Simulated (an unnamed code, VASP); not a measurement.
**LaOs2: VASP beside the unnamed code**

One calculation is typed for both programs; each brings its own data sets. How far apart do they land? The cell is taken from a series of runs on this material, whose earlier steps may have relaxed, scaled, displaced or heated it; both programs get it as it stands.

Main program and level: unnamed code; plane waves, with VASP 6.6.1 beside it; PBE.

## Step 1: The structure

The structure is cubic, space group Fd-3m (No. 227). Conventional cell: a = 7.736 Å, b = 7.736 Å, c = 7.736 Å, α = 90.00°, β = 90.00°, γ = 90.00°. Nearest to La lie 12 Os at 3.21 Å and 4 La at 3.35 Å. Nearest to Os lie 6 Os at 2.74 Å and 6 La at 3.21 Å. Farther neighbours are not listed.

Coordinates:

```xyz
6
Lattice="0.0000 3.8680 3.8680 3.8680 0.0000 3.8680 3.8680 3.8680 0.0000" Properties=species:S:1:pos:R:3 pbc="T T T"
La    0.0000    0.0000    0.0000
La    1.9340    1.9340    1.9340
Os    4.8350    4.8350    4.8350
Os    4.8350    2.9010    2.9010
Os    2.9010    2.9010    4.8350
Os    2.9010    4.8350    2.9010
```

## Step 2: VASP: relaxation of cell and atoms, PBE

The relaxed volume is the usual yardstick between codes: in a stiff, nearly cubic crystal its relative difference is about their pressure difference at one cell divided by the bulk modulus.

Lines of VASP's logs that name or quote its potential files are left out.

INCAR

```
PREC     = Accurate       # precision mode
ENCUT    = 600            # plane-wave cutoff, eV
EDIFF    = 1E-6           # SCF threshold, eV
ISMEAR   = 0              # smearing method
SIGMA    = 0.1            # smearing width, eV
LREAL    = False          # projectors in reciprocal space
LASPH    = True           # aspherical terms in the spheres
NELM     = 80             # most SCF steps
ALGO     = Normal         # electronic algorithm
ISIF     = 3              # what is computed and relaxed
LWAVE    = False          # write WAVECAR
LCHARG   = False          # write CHGCAR
GGA      = PE             # functional
IBRION   = 2              # ionic algorithm
NSW      = 80             # ionic steps
EDIFFG   = -0.005         # ionic threshold
```

POSCAR

```
LaOs2
1.0
    0.0000000000      3.8680000000      3.8680000000
    3.8680000000      0.0000000000      3.8680000000
    3.8680000000      3.8680000000      0.0000000000
La Os
2 4
Direct
    0.0000000000      0.0000000000      0.0000000000
    0.2500000000      0.2500000000      0.2500000000
    0.6250000000      0.6250000000      0.6250000000
    0.1250000000      0.6250000000      0.6250000000
    0.6250000000      0.6250000000      0.1250000000
    0.6250000000      0.1250000000      0.6250000000
```

KPOINTS

```
Automatic mesh
0
Gamma
  8 8 8
```

PAW data sets: La and Os (PBE family, release 64).

On the command line:

```bash
mpirun -np 1 vasp_std > vasp.out
```

Numbers of over 12 decimals in the logs are rounded to 6 here.

What it wrote:

```text
[banner, memory and clock lines left out]
POSCAR found type information on POSCAR LaOs
 POSCAR found :  2 types and       6 ions
 LDA part: xc-table for (Slater+PW92), standard interpolation
 POSCAR, INCAR and KPOINTS ok, starting setup
 FFT: planning ... GRIDC
 FFT: planning ... GRID_SOFT
 FFT: planning ... GRID
 WAVECAR not read
 entering main loop
N       E                     dE             d eps       ncg     rms          rms(c)
DAV:   1     0.501866348258E+03    0.50187E+03   -0.23121E+04  1856   0.278E+03
DAV:   2     0.810336672891E+02   -0.42083E+03   -0.40500E+03  2280   0.441E+02
DAV:   3    -0.291186388456E+02   -0.11015E+03   -0.10819E+03  2720   0.222E+02
DAV:   4    -0.563164073517E+02   -0.27198E+02   -0.26697E+02  3656   0.870E+01
DAV:   5    -0.611215694127E+02   -0.48052E+01   -0.46599E+01  3400   0.394E+01    0.279E+01
DAV:   6    -0.586380443064E+02    0.24835E+01   -0.19100E+02  3248   0.965E+01    0.899E+00
DAV:   7    -0.556618503769E+02    0.29762E+01   -0.20352E+01  3296   0.390E+01    0.595E+00
DAV:   8    -0.560308991251E+02   -0.36905E+00   -0.23441E+01  3264   0.272E+01    0.679E+00
DAV:   9    -0.549762167821E+02    0.10547E+01   -0.11362E+01  3608   0.261E+01    0.791E-01
DAV:  10    -0.550229527598E+02   -0.46736E-01   -0.45705E-01  3496   0.534E+00    0.653E-01
DAV:  11    -0.550203376369E+02    0.26151E-02   -0.22274E-02  3496   0.123E+00    0.291E-01
DAV:  12    -0.550180868045E+02    0.22508E-02   -0.22577E-02  3352   0.107E+00    0.432E-02
DAV:  13    -0.550182212383E+02   -0.13443E-03   -0.21850E-03  3640   0.368E-01    0.520E-02
DAV:  14    -0.550182014312E+02    0.19807E-04   -0.55480E-05  3416   0.690E-02    0.381E-02
DAV:  15    -0.550181683357E+02    0.33095E-04   -0.23362E-04  3312   0.893E-02    0.992E-03
DAV:  16    -0.550181705632E+02   -0.22275E-05   -0.12204E-05  3072   0.249E-02    0.549E-03
DAV:  17    -0.550181710849E+02   -0.52175E-06   -0.15314E-06  1576   0.136E-02
   1 F= -.55018171E+02 E0= -.54999947E+02  d E =-.550182E+02
       N       E                     dE             d eps       ncg     rms          rms(c)
DAV:   1    -0.551079931033E+02   -0.89823E-01   -0.27972E+00  2560   0.115E+01    0.234E+00
DAV:   2    -0.550239877179E+02    0.84005E-01   -0.34482E-01  3216   0.407E+00    0.785E-01
DAV:   3    -0.550095080960E+02    0.14480E-01   -0.59550E-02  2808   0.264E+00    0.329E-01
DAV:   4    -0.550086881192E+02    0.81998E-03   -0.14195E-02  3608   0.859E-01    0.941E-02
DAV:   5    -0.550087807734E+02   -0.92654E-04   -0.11302E-03  3624   0.312E-01    0.565E-02
DAV:   6    -0.550088534017E+02   -0.72628E-04   -0.21248E-04  3544   0.766E-02    0.279E-02
DAV:   7    -0.550088714315E+02   -0.18030E-04   -0.11922E-04  3680   0.102E-01    0.103E-02
DAV:   8    -0.550088717789E+02   -0.34738E-06   -0.10015E-05  2816   0.256E-02    0.361E-03
DAV:   9    -0.550088712380E+02    0.54096E-06   -0.57791E-07  1320   0.110E-02
   2 F= -.55008871E+02 E0= -.54990211E+02  d E =0.929985E-02
       N       E                     dE             d eps       ncg     rms          rms(c)
DAV:   1    -0.550677693671E+02   -0.58898E-01   -0.13466E+00  2560   0.808E+00    0.164E+00
DAV:   2    -0.550279785777E+02    0.39791E-01   -0.16811E-01  3232   0.282E+00    0.536E-01
DAV:   3    -0.550208546671E+02    0.71239E-02   -0.28328E-02  2792   0.181E+00    0.238E-01
DAV:   4    -0.550203917339E+02    0.46293E-03   -0.79732E-03  3648   0.652E-01    0.697E-02
DAV:   5    -0.550204345890E+02   -0.42855E-04   -0.60214E-04  3584   0.229E-01    0.430E-02
DAV:   6    -0.550204909158E+02   -0.56327E-04   -0.95507E-05  3432   0.538E-02    0.230E-02
DAV:   7    -0.550205225451E+02   -0.31629E-04   -0.80085E-05  3624   0.883E-02    0.629E-03
DAV:   8    -0.550205204247E+02    0.21203E-05   -0.28895E-06  1712   0.189E-02    0.247E-03
DAV:   9    -0.550205210238E+02   -0.59905E-06   -0.70591E-07  1264   0.154E-02
   3 F= -.55020521E+02 E0= -.55002166E+02  d E =-.234994E-02
[... lines that VASP prints between these steps are left out, but for these:]
 reached required accuracy - stopping structural energy minimisation
```

OUTCAR, selected parts (step 2):

```text
 ion  position               nearest neighbor table
   1  0.000  0.000  0.000-   3 3.21   5 3.21   6 3.21   3 3.21   4 3.21   5 3.21   3 3.21   4 3.21
                             6 3.21   4 3.21   5 3.21   6 3.21   2 3.35   2 3.35   2 3.35   2 3.35
   2  0.250  0.250  0.250-   4 3.21   5 3.21   6 3.21   3 3.21   4 3.21   6 3.21   3 3.21   4 3.21
                             5 3.21   3 3.21   5 3.21   6 3.21   1 3.35   1 3.35   1 3.35   1 3.35
   3  0.625  0.625  0.625-   4 2.74   5 2.74   6 2.74   5 2.74   6 2.74   4 2.74   1 3.21   2 3.21
                             1 3.21   2 3.21   1 3.21   2 3.21
   4  0.125  0.625  0.625-   3 2.74   5 2.74   6 2.74   3 2.74   5 2.74   6 2.74   2 3.21   1 3.21
                             1 3.21   2 3.21   2 3.21   1 3.21
   5  0.625  0.625  0.125-   3 2.74   3 2.74   4 2.74   6 2.74   6 2.74   4 2.74   1 3.21   2 3.21
                             1 3.21   2 3.21   1 3.21   2 3.21
   6  0.625  0.125  0.625-   3 2.74   5 2.74   3 2.74   4 2.74   5 2.74   4 2.74   2 3.21   1 3.21
                             2 3.21   2 3.21   1 3.21   1 3.21

----------------------------------------------------------------------------------------

  volume of cell :     115.7416

  direct lattice vectors                    reciprocal lattice vectors
     0.000000000  3.868000000  3.868000000    -0.129265770  0.129265770  0.129265770
     3.868000000  0.000000000  3.868000000     0.129265770 -0.129265770  0.129265770
     3.868000000  3.868000000  0.000000000     0.129265770  0.129265770 -0.129265770

 Following reciprocal coordinates:
[...]
20       6.9200      2.00000
     21       7.0727      2.00000
     22       7.0727      2.00000
     23       7.1643      2.00000
     24       7.4271      2.00000
     25       8.2127      2.00000
     26       8.2127      2.00000
     27       9.0913      0.09135
     28       9.3423      0.00000
     29       9.3423      0.00000
     30       9.6556      0.00000
     31      10.0112      0.00000
     32      10.5842      0.00000

 k-point    19 :       0.5000    0.3750    0.0000
  band No.  band energies     occupation
      1     -22.5657      2.00000
      2     -22.4804      2.00000
      3      -7.2555      2.00000
      4      -7.2126      2.00000
      5      -6.6658      2.00000
      6      -6.5095      2.00000
      7      -5.8716      2.00000
      8      -5.8464      2.00000
      9       3.1889      2.00000
     10       3.7190      2.00000
     11       5.3315      2.00000
     12       5.5160      2.00000
     13       5.6260      2.00000
     14       5.6477      2.00000
     15       6.1177      2.00000
     16       6.1676      2.00000
     17       6.2638      2.00000
     18       6.5405      2.00000
     19       6.6882      2.00000
     20       6.7220      2.00000
     21       6.9047      2.00000
     22       7.0001      2.00000
     23       7.2088      2.00000
     24       7.3799      2.00000
     25       7.9671      2.00000
     26       8.1383      2.00000
     27       8.8975      1.70785
     28       9.0306      0.40647
     29       9.3478      0.00000
     30       9.6922      0.00000
     31      10.4008      0.00000
     32      10.7178      0.00000

 k-point    20 :      -0.3750    0.3750    0.0000
  band No.  band energies     occupation
      1     -22.5552      2.00000
      2     -22.4909      2.00000
      3      -7.3133      2.00000
      4      -7.1886      2.00000
      5      -6.7028      2.00000
      6      -6.4374      2.00000
      7      -5.8921      2.00000
      8      -5.8146      2.00000
      9       3.2408      2.00000
     10       3.9951      2.00000
     11       5.2369      2.00000
     12       5.2823      2.00000
     13       5.5088      2.00000
     14       5.7792      2.00000
     15       5.7981      2.00000
     16       5.9753      2.00000
     17       6.0547      2.00000
     18       6.2576      2.00000
     19       6.6807      2.00000
     20       6.6949      2.00000
     21       7.1209      2.00000
     22       7.2731      2.00000
     23       7.5736      2.00000
     24       7.8086      2.00000
     25       7.8225      2.00000
     26       8.4272      2.00000
     27       8.5761      2.00000
     28       8.6103      2.00000
     29       9.5104      0.00000
     30       9.9198      0.00000
     31      10.7362      0.00000
     32      10.9347      0.00000

 k-point    21 :       0.5000    0.5000    0.0000
  band No.  band energies     occupation
      1     -22.5231      2.00000
      2     -22.5231      2.00000
      3      -7.2306      2.00000
      4      -7.2306      2.00000
      5      -6.5989      2.00000
      6      -6.5989      2.00000
      7      -5.8519      2.00000
      8      -5.8519      2.00000
      9       3.4808      2.00000
     10       3.4808      2.00000
     11       5.4721      2.00000
     12       5.4721      2.00000
     13       5.7999      2.00000
     14       5.7999      2.00000
     15       6.2901      2.00000
     16       6.2901      2.00000
     17       6.5502      2.00000
     18       6.5502      2.00000
     19       6.6073      2.00000
     20       6.6073      2.00000
     21       6.7565      2.00000
     22       6.7565      2.00000
     23       7.2296      2.00000
     24       7.2296      2.00000
     25       7.6820      2.00000
     26       7.6820      2.00000
     27       9.1855      0.00252
     28       9.1855      0.00252
     29       9.3068      0.00000
     30       9.3068      0.00000
     31      10.4518      0.00000
     32      10.4518      0.00000

 [... further k-points ...]

------------------------ aborting loop because EDIFF is reached ----------------------------------------

  FORCE on cell =-STRESS in cart. coord.  units (eV):
  Direction    XX          YY          ZZ          XY          YZ          ZX
  --------------------------------------------------------------------------------------
  augment   -24.55273   -24.55273   -24.55273     0.00000     0.00000     0.00000
  -------------------------------------------------------------------------------------
  Total        0.0041532      0.0041532      0.0041532      0.0000000     -0.0000000      0.0000000
  in kB        0.0571525      0.0571525      0.0571525      0.0000000     -0.0000000      0.0000000
  external PRESSURE =       0.0571525 kB  Pullay stress =       0.0000000 kB

 VOLUME and BASIS-vectors are now :
 -----------------------------------------------------------------------------
  energy-cutoff  :      600.00
  volume of cell :      116.43
      direct lattice vectors                 reciprocal lattice vectors
    -0.000000000  3.875638779  3.875638779    -0.129010991  0.129010991  0.129010991
     3.875638779  0.000000000  3.875638779     0.129010991 -0.129010991  0.129010991
     3.875638779  3.875638779  0.000000000     0.129010991  0.129010991 -0.129010991

 POSITION                                       TOTAL-FORCE (eV/Angst)
 -----------------------------------------------------------------------------------
      0.00000      0.00000      0.00000         0.000000     -0.000000      0.000000
      1.93782      1.93782      1.93782        -0.000000      0.000000     -0.000000
      4.84455      4.84455      4.84455        -0.000000      0.000000      0.000000
      4.84455      2.90673      2.90673        -0.000000      0.000000      0.000000
      2.90673      2.90673      4.84455        -0.000000      0.000000      0.000000
      2.90673      4.84455      2.90673        -0.000000      0.000000      0.000000
 -----------------------------------------------------------------------------------
    total drift:                               -0.000000     -0.000000     -0.000000

  FREE ENERGIE OF THE ION-ELECTRON SYSTEM (eV)
  ---------------------------------------------------
  free  energy   TOTEN  =       -55.0205210238 eV

  energy  without entropy=      -54.9838105394  energy(sigma->0) =      -55.00216578

 reached required accuracy - stopping structural energy minimisation

[... 3 further parts left out ...]
```

CONTCAR:

```
LaOs2
   1.00000000000000
    -0.0000000000000000    3.8756387793864251    3.8756387793864251
     3.8756387793864251    0.0000000000000000    3.8756387793864251
     3.8756387793864251    3.8756387793864251    0.0000000000000000
  La              Os
     2     4
Direct
     0.0000000000000000    0.0000000000000000    0.0000000000000000
     0.2500000000000000    0.2500000000000000    0.2500000000000000
     0.6250000000000000    0.6250000000000000    0.6250000000000000
     0.1250000000000000    0.6250000000000000    0.6250000000000000
     0.6250000000000000    0.6250000000000000    0.1250000000000000
     0.6250000000000000    0.1250000000000000    0.6250000000000000
```

(Part 1 of 2 ends here.)

[Lines on the potential files, build, host, timing and source positions are cut from VASP's logs without a mark.]

[Logs are printed without paths, hosts, clocks, repeated set-up lines and the standing remarks that a program may print on its own settings, such as how far it seeks lower states.]

[Hosts, paths, dates, database ids (printed as entryN), source tags and the programs' standing remarks are cut or masked in the printed files.]

[VASP runs that did not converge can be left out without a line of their own.]
